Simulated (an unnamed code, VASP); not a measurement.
# Pb2SO: VASP beside the unnamed code, part 2 of 2

Wanted: the spread between two codes on one cell, functional and k mesh. The cell is taken from a series of runs on this material, whose earlier steps may have relaxed, scaled, displaced or heated it; both programs get it as it stands.

VASP 6.6.1 and the unnamed code.

So far: Set-up; VASP: relaxation of cell and atoms, LDA.

The structure was built from a prototype and need not be the compound's stable phase.

## 3. The unnamed code: relaxation of cell and atoms, LDA

Level of this step: the unnamed code beside VASP: Kohn-Sham DFT, plane waves, LDA (unnamed code).

The unnamed code runs on its default PAW (the set named soft_2) files.

The same cell, functional (in two slightly different forms), mesh and smearing now go to the unnamed code, which takes its cutoff from its data sets.

Input file input.yaml:

```yaml
crystal:
  lattice:
    - [1.93452174, -5.57238348, 0.0]
    - [1.93452174, 5.57238348, 0.0]
    - [0.0, 0.0, 3.98010946]
  atoms:
    - { symbol: Pb, position: [0.13056335, 0.86943665, 0.25] }
    - { symbol: Pb, position: [0.86943665, 0.13056335, 0.75] }
    - { symbol: S, position: [0.64520291, 0.35479709, 0.75] }
    - { symbol: O, position: [0.35479709, 0.64520291, 0.25] }
kpoints:
  mp_grid: { grid: [6, 6, 6] }
scf:
  occupations: { method: fermi_dirac, width: 0.05 }
hamiltonian:
  xc: lda
output:
  forces: true
  stress: true
  write_density: true
  write_potential: true
  elf: true
  volumetric_format: npy
relax:
  f_tol: 0.02
  max_steps: 50
  cell: {}
```

Started as:

```sh
$ dft run input.yaml --threads 1 --pin off --max-ram 4096MiB --backend cpu --events-out ev --progress --plain --runs-dir out
```

Numbers of over 12 decimals in the logs are rounded to 6 here.

Output:

```text
Engine: dft, aarch64-unknown-linux-gnu
Pseudopotentials: kind: paw
Pseudopotential: Pb, paw, valence charge 14, recommended cutoff 420 eV (normal), Pb.paw
Pseudopotential: S, paw, valence charge 6, recommended cutoff 420 eV (normal), S.paw
Pseudopotential: O, paw, valence charge 6, recommended cutoff 420 eV (normal), O.paw
Functional definition: SPW92
  exchange = slater_x
  correlation = pw_c
Crystal: 4 atoms, lattice volume = 85.810 Å³
Basis set: ecut = 420 eV, 1685 PW (Γ)
Bands: 24, of which v1, the nominal top of the filled ones, is band 20 counted from 1 (19 counted from 0)
Symmetry: 4 space group operations
Space group: Amm2 (ITA 38), of the structure as read, at distance tolerance 4.4e-5 Å
k-points: 52 of 216 (time reversal used)
Non-local potential: Pb, projectors of the file, l = 0: 2, l = 1: 2, l = 2: 2, l = 3: 2
Non-local potential: S, projectors of the file, l = 0: 2, l = 1: 2, l = 2: 2
Non-local potential: O, projectors of the file, l = 0: 2, l = 1: 2, l = 2: 1
PAW form: soft (Blöchl's): semilocal exchange-correlation on the pseudo side does not see the compensation charge
PAW frozen core: Pb, regenerated for the run's functional, and the local potential with it (the file was generated under x = pbe(κ = 0.804, μ = 0.219515), c = pbe(β = 0.066725))
PAW frozen core: S, regenerated for the run's functional, and the local potential with it (the file was generated under x = pbe(κ = 0.804, μ = 0.219515), c = pbe(β = 0.066725))
PAW frozen core: O, regenerated for the run's functional, and the local potential with it (the file was generated under x = pbe(κ = 0.804, μ = 0.219515), c = pbe(β = 0.066725))
PAW one-centre angular grid: Pb, 590 points (default); XC on 64 Gauss nodes
PAW one-centre angular grid: S, 110 points (default); XC on 64 Gauss nodes
PAW one-centre angular grid: O, 110 points (default); XC on 64 Gauss nodes
Initial density: superposition of atomic densities (neutral atoms: chi_scale 0, normalization atom), corrected by the library's trained network
Initial wavefunctions: pseudopotential atomic-orbital guess
Functional: x = slater, c = lda
SCF iter   1: F=—  HF=-24629.059802 eV  |F-HF|=—  |Δ(HF+E_count)|=         —  Δρ=1.29e-2  dr2=1.58e-1  ethr=1.77e-3  ⟨swp⟩=7.2  Hψ=6362  notcnv=0
preconditioner: auto → Resta (q_TF=auto, 2.402 Å⁻¹)  ε∞=4.1  [insulator: Δε(μ)=0.449 eV  Ē_g=14.306 eV  σ=0.050 eV  W_gap=0.98  n_scr=26 (ndim 8)  ℏωp=25.4 eV  f_vac=0.000  D(μ)=0.01/eV (n_scr^D=0)  ε∞_Penn≈4.1]
SCF iter   2: F=—  HF=-24629.031007 eV  |F-HF|=—  |Δ(HF+E_count)|=   2.88e-2  Δρ=5.02e-3  dr2=2.70e-2  ethr=3.95e-4  ⟨swp⟩=2.0  Hψ=1863  notcnv=0
SCF iter   3: F=—  HF=-24629.025089 eV  |F-HF|=—  |Δ(HF+E_count)|=   5.92e-3  Δρ=8.20e-4  dr2=6.19e-4  ethr=6.75e-5  ⟨swp⟩=2.0  Hψ=1631  notcnv=0
SCF iter   4: F=—  HF=-24629.024935 eV  |F-HF|=—  |Δ(HF+E_count)|=   1.54e-4  Δρ=1.36e-4  dr2=1.56e-5  ethr=1.55e-6  ⟨swp⟩=2.2  Hψ=1841  notcnv=0
SCF iter   5: F=—  HF=-24629.024927 eV  |F-HF|=—  |Δ(HF+E_count)|=   8.17e-6  Δρ=3.53e-5  dr2=1.02e-6  ethr=3.89e-8  ⟨swp⟩=2.1  Hψ=2244  notcnv=0
SCF iter   6: F=-24629.024927 eV  HF=-24629.024927 eV  |F-HF|=4.50e-8  |Δ(HF+E_count)|=   4.06e-8  Δρ=7.05e-6  dr2=7.01e-8  ethr=2.50e-10  ⟨swp⟩=9.9  Hψ=8980  notcnv=0
SCF 1 converged in 6 iterations: F = -24629.024927 eV  dr2 = 7.01e-8
  greatest PAW one-centre occupation: 0.982 electrons in one spin orbital (limit 2), on the Pb atom at site 1 (counted from 0), in its partial waves of l = 2
relax step   1: F+E_penalty+E_count = -24629.02492682 eV  Δ(F+E_penalty+E_count) = +0.000e0 eV  max|allowed force component| = 1.198e0 eV/Å  Δτ_max = 0.0000 Å  P = -1.307 GPa  Ω = 85.810 Å³  (6 SCF iters, dr2 threshold 1.00e-7 eV, accepted)
[...]
relax step   8: F+E_penalty+E_count = -24629.30078500 eV  Δ(F+E_penalty+E_count) = +1.965e-3 eV  max|allowed force component| = 1.338e-3 eV/Å  Δτ_max = 0.0000 Å  P = -0.039 GPa  Ω = 84.119 Å³  stress off target by 5.22e-2 GPa  SCF on the basis re-selected at this cell (its energy is not comparable with the rows above)  (8 SCF iters)
[...]
relax step   9: F+E_penalty+E_count = -24629.30089664 eV  Δ(F+E_penalty+E_count) = -1.116e-4 eV  max|allowed force component| = 3.025e-4 eV/Å  Δτ_max = 0.0018 Å  P = -0.002 GPa  Ω = 84.045 Å³  energy of the carried Pulay correction = +9.808e-5 eV  (6 SCF iters, accepted)
[...]
relax step  10: F+E_penalty+E_count = -24629.30079476 eV  Δ(F+E_penalty+E_count) = +1.019e-4 eV  max|allowed force component| = 3.041e-4 eV/Å  Δτ_max = 0.0000 Å  P = -0.003 GPa  Ω = 84.045 Å³  stress off target by 5.23e-3 GPa  SCF on the basis re-selected at this cell (its energy is not comparable with the rows above)  (8 SCF iters)
basis re-selected at this cell: Δ(F+E_penalty+E_count) = +1.019e-4 eV, ΔP = -0.001 GPa vs the last step (what re-selecting the basis moved, of the pressure what is left beyond the Pulay correction that the steps carried, after the strain that the cell walked since its last selection, with what the two solves' SCF thresholds leave and, on support functions, any second-order correction that the steps lacked; it is no m [...]
SCF converged after 8 iterations
Free energy (F): -24629.300795 eV
Harris-Foulkes:  -24629.300795 eV  (|F-HF|=3.64e-12)
Internal energy: -24629.299075 eV  (E = F + TS)
E sigma→0 (E₀):  -24629.299935 eV
Entropy (-TS):   -0.001719 eV (-0.430 meV/atom)
Fermi energy:    9.682713 eV
--- Per-component energies (eV) ---
  E_band       = -77.511765
  E_kinetic    = 857.808403
  E_local      = -2506.571031  (includes V_loc(G=0)·N_el)
  E_nonlocal   = 788.564745
  E_hartree    = 971.460276
  E_xc         = -608.268337
  E_vxc        = -449.415650  (∫ρ·V_xc dr)
  E_paw        = -20918.231250  (= ΣΔE_a)
  E_vpaw       = -710.821235  (= ΣTr[D̂ρ^β])
  E_aug_tail   = 0.002452  (compensation charges beyond the density's cutoff)
  E_ewald      = -3214.159026
  E_core_change = 0.094692  (= ΣΔE_core)
  E_smearing   = -0.001719  (= −TS)
  E_closure    = 0.000000  (closes the sum)
  Σ components = -24629.300795   (vs F -24629.300795, Δ=0.00e0)
--- Forces (eV/Å), atoms counted from 1 ---
  atom   1  Pb     0.00000000    -0.00011704     0.00000000
  atom   2  Pb     0.00000000    -0.00026963     0.00000000
  atom   3  S      0.00000000     0.00030495     0.00000000
  atom   4  O      0.00000000     0.00008515     0.00000000
  max |Σ_I F_I| component: 3.43e-6 eV/Å
--- Stress (GPa, compression-positive) ---
       -0.001793       0.000000       0.000000
        0.000000      -0.005228       0.000000
        0.000000       0.000000      -0.001725
  P = ⅓ Tr σ = -0.0029 GPa (-0.029 kbar)
--- Band table (eV; the first three rows and the last of 52) ---
  k-point 0: bands = [... 16 lower, 6.1205, 7.0459, 7.2106, 8.0705, 13.4399, 13.8315, 14.1180, 14.3357]
  k-point 1: bands = [... 16 lower, 6.3677, 7.1825, 7.4912, 8.1328, 12.9092, 13.5692, 13.5798, 13.9583]
  k-point 2: bands = [... 16 lower, 6.9552, 7.4948, 7.7652, 8.9415, 11.3619, 12.1210, 12.8900, 13.3982]
  k-point 51: bands = [... 16 lower, 7.5045, 7.5334, 8.1594, 8.2817, 10.7065, 11.0188, 12.4558, 12.4699]
--- Relaxed structure (8 steps of the walk, 7 accepted, 2 SCFs on fresh bases) ---
  F+E_penalty+E_count = -24629.30079476 eV   max|allowed force component| = 3.041e-4 eV/Å   (the final SCF, on the basis selected at the relaxed cell)
  cell:  # Å, volume = 84.0447 Å³
    - [1.930633, -5.488433, 0.0]
    - [1.930633, 5.488433, 0.0]
    - [0.0, 0.0, 3.965812]
  atoms:
    - { symbol: Pb, position: [0.141133, 0.858867, 0.250000] }
    - { symbol: Pb, position: [0.880321, 0.119679, 0.750000] }
    - { symbol: S, position: [0.636991, 0.363009, 0.750000] }
    - { symbol: O, position: [0.341555, 0.658445, 0.250000] }
```

It took 1.9 min on 1 thread of Arm Neoverse V1, shared host.

In the SCF lines HF is the Harris–Foulkes energy and dr2 the Hartree energy of the density residual, in eV; the loop may stop once dr2 is under the threshold and the program's other checks hold. Hψ counts applications of the Hamiltonian.

## 4. Comparison

Known differences besides the potentials themselves: the two LDA forms differ slightly; the cutoff is 420 eV in the unnamed code and 600 eV in VASP; VASP's log shows a relativistic correction to its local exchange, the unnamed code's none; the unnamed code adds a Pulay correction to the stress that steers its cell, VASP none. Total energies have different zeros and are not compared.

The two programs side by side:

```
                                         quantity  unnamed  VASP  difference
                                      volume (Å³)   84.04  83.93     +0.14 %
edge a after relaxation, in the typed setting (Å)   5.818  5.809     +0.15 %
edge c after relaxation, in the typed setting (Å)   3.966  3.966     -0.02 %
```

## 5. Outcome

```json
{
  "difference in edge a after relaxation, in the typed setting (relaxation of cell and atoms, LDA)": "0.15 %"
}
```

**Reading.** The difference in edge a after relaxation, in the typed setting is 0.15 % (relaxation of cell and atoms, LDA), within the 1.2 % picked in this series as the mark of a large difference, as far as the stopping tolerances let one tell. How closely two codes agree says nothing of how well the functional describes the real material.

[Lines on the potential files, build, host, timing and source positions are cut from VASP's logs without a mark.]

[Logs are printed without paths, hosts, clocks, repeated set-up lines and the standing remarks that a program may print on its own settings, such as how far it seeks lower states.]

[Hosts, paths, dates, database ids (printed as entryN), source tags and the programs' standing remarks are cut or masked in the printed files.]

[VASP runs that did not converge can be left out without a line of their own.]
